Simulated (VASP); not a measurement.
A run of VASP 6.6.1:

The input INCAR:

```
ALGO = Normal
EDIFF = 1E-7
ENCUT = 520
GGA = PE
ISIF = 2
ISMEAR = -1
IVDW = 12
LASPH = True
LCHARG = False
LREAL = Auto
LWAVE = False
NBANDS = 134
NELM = 60
PREC = Accurate
SIGMA = 0.05
```

File KPOINTS:

```
k-points
0
Gamma
  1 1 1
```

Contents of POSCAR:

```
La5AgS8
1.0
    8.7870120000      0.0000000000      0.0000000000
    0.0000000000      8.7870120000      0.0000000000
    0.0000000000      0.0000000000      8.8711920000
La Ag S
10 2 16
Direct
    0.6481497920      0.1791507739      0.1320792065
    0.2345165797      0.0283372778      0.3643591526
    0.8838157954      0.2030041611      0.6519078834
    0.2477520231      0.3552857331      0.8866452220
    0.0045749340      0.4374183169      0.2384910619
    0.1218844358      0.6577207360      0.5935729945
    0.7154536719      0.5670755884      0.8908385705
    0.3601906996      0.7379983093      0.1021621446
    0.7138717917      0.8107420361      0.3704011817
    0.4771587884     -0.0185728664      0.7460440491
    0.0163195407     -0.0172072145      0.0504892691
    0.5445992335      0.4464543806      0.5057043067
    0.5786722495      0.2696024542      0.7780014230
    0.1745758399      0.3472170062      0.5617508898
    0.3282458246      0.3707062196      0.1600799532
    0.9348001346      0.1329689774      0.3233950973
    0.3442694741      0.0438146665      0.0232437760
    0.4135876906      0.7490714705      0.4502551630
    0.0684533036      0.5955494314      0.9452957393
    0.1946509234      0.0348924071      0.6594266024
    0.0884487241      0.7550120564      0.3014476521
    0.6701595491      0.8642073096      0.0292181705
    0.8097974602      0.8809593068      0.6749036657
    0.3988158887      0.6280178063      0.7985736302
    0.8268339681      0.4978939371      0.5068315509
    0.9058596938      0.2630928466      0.9722481488
    0.5600766222      0.0981903746      0.4151640501
    0.6728339508      0.5139175865      0.1916878814
```

Potentials or basis: VASP PAW PBE potentials, release 64 (La, Ag, S).

Command:

```sh
$ cat potpaw_PBE.64/La/POTCAR potpaw_PBE.64/Ag/POTCAR potpaw_PBE.64/S/POTCAR > POTCAR
$ mpirun -np 1 vasp_gam > vasp.out
```

Hardware: 1 thread of Intel(R) Xeon(R) 6975P-C (Granite Rapids), on a shared host.

Q: How long does it take, and how much memory?

A: It took 3.1 min on 1 thread of Intel(R) Xeon(R) 6975P-C (Granite Rapids) (shared host), peak memory 0.7 GiB. Counts: scf iterations 24, k points 1.
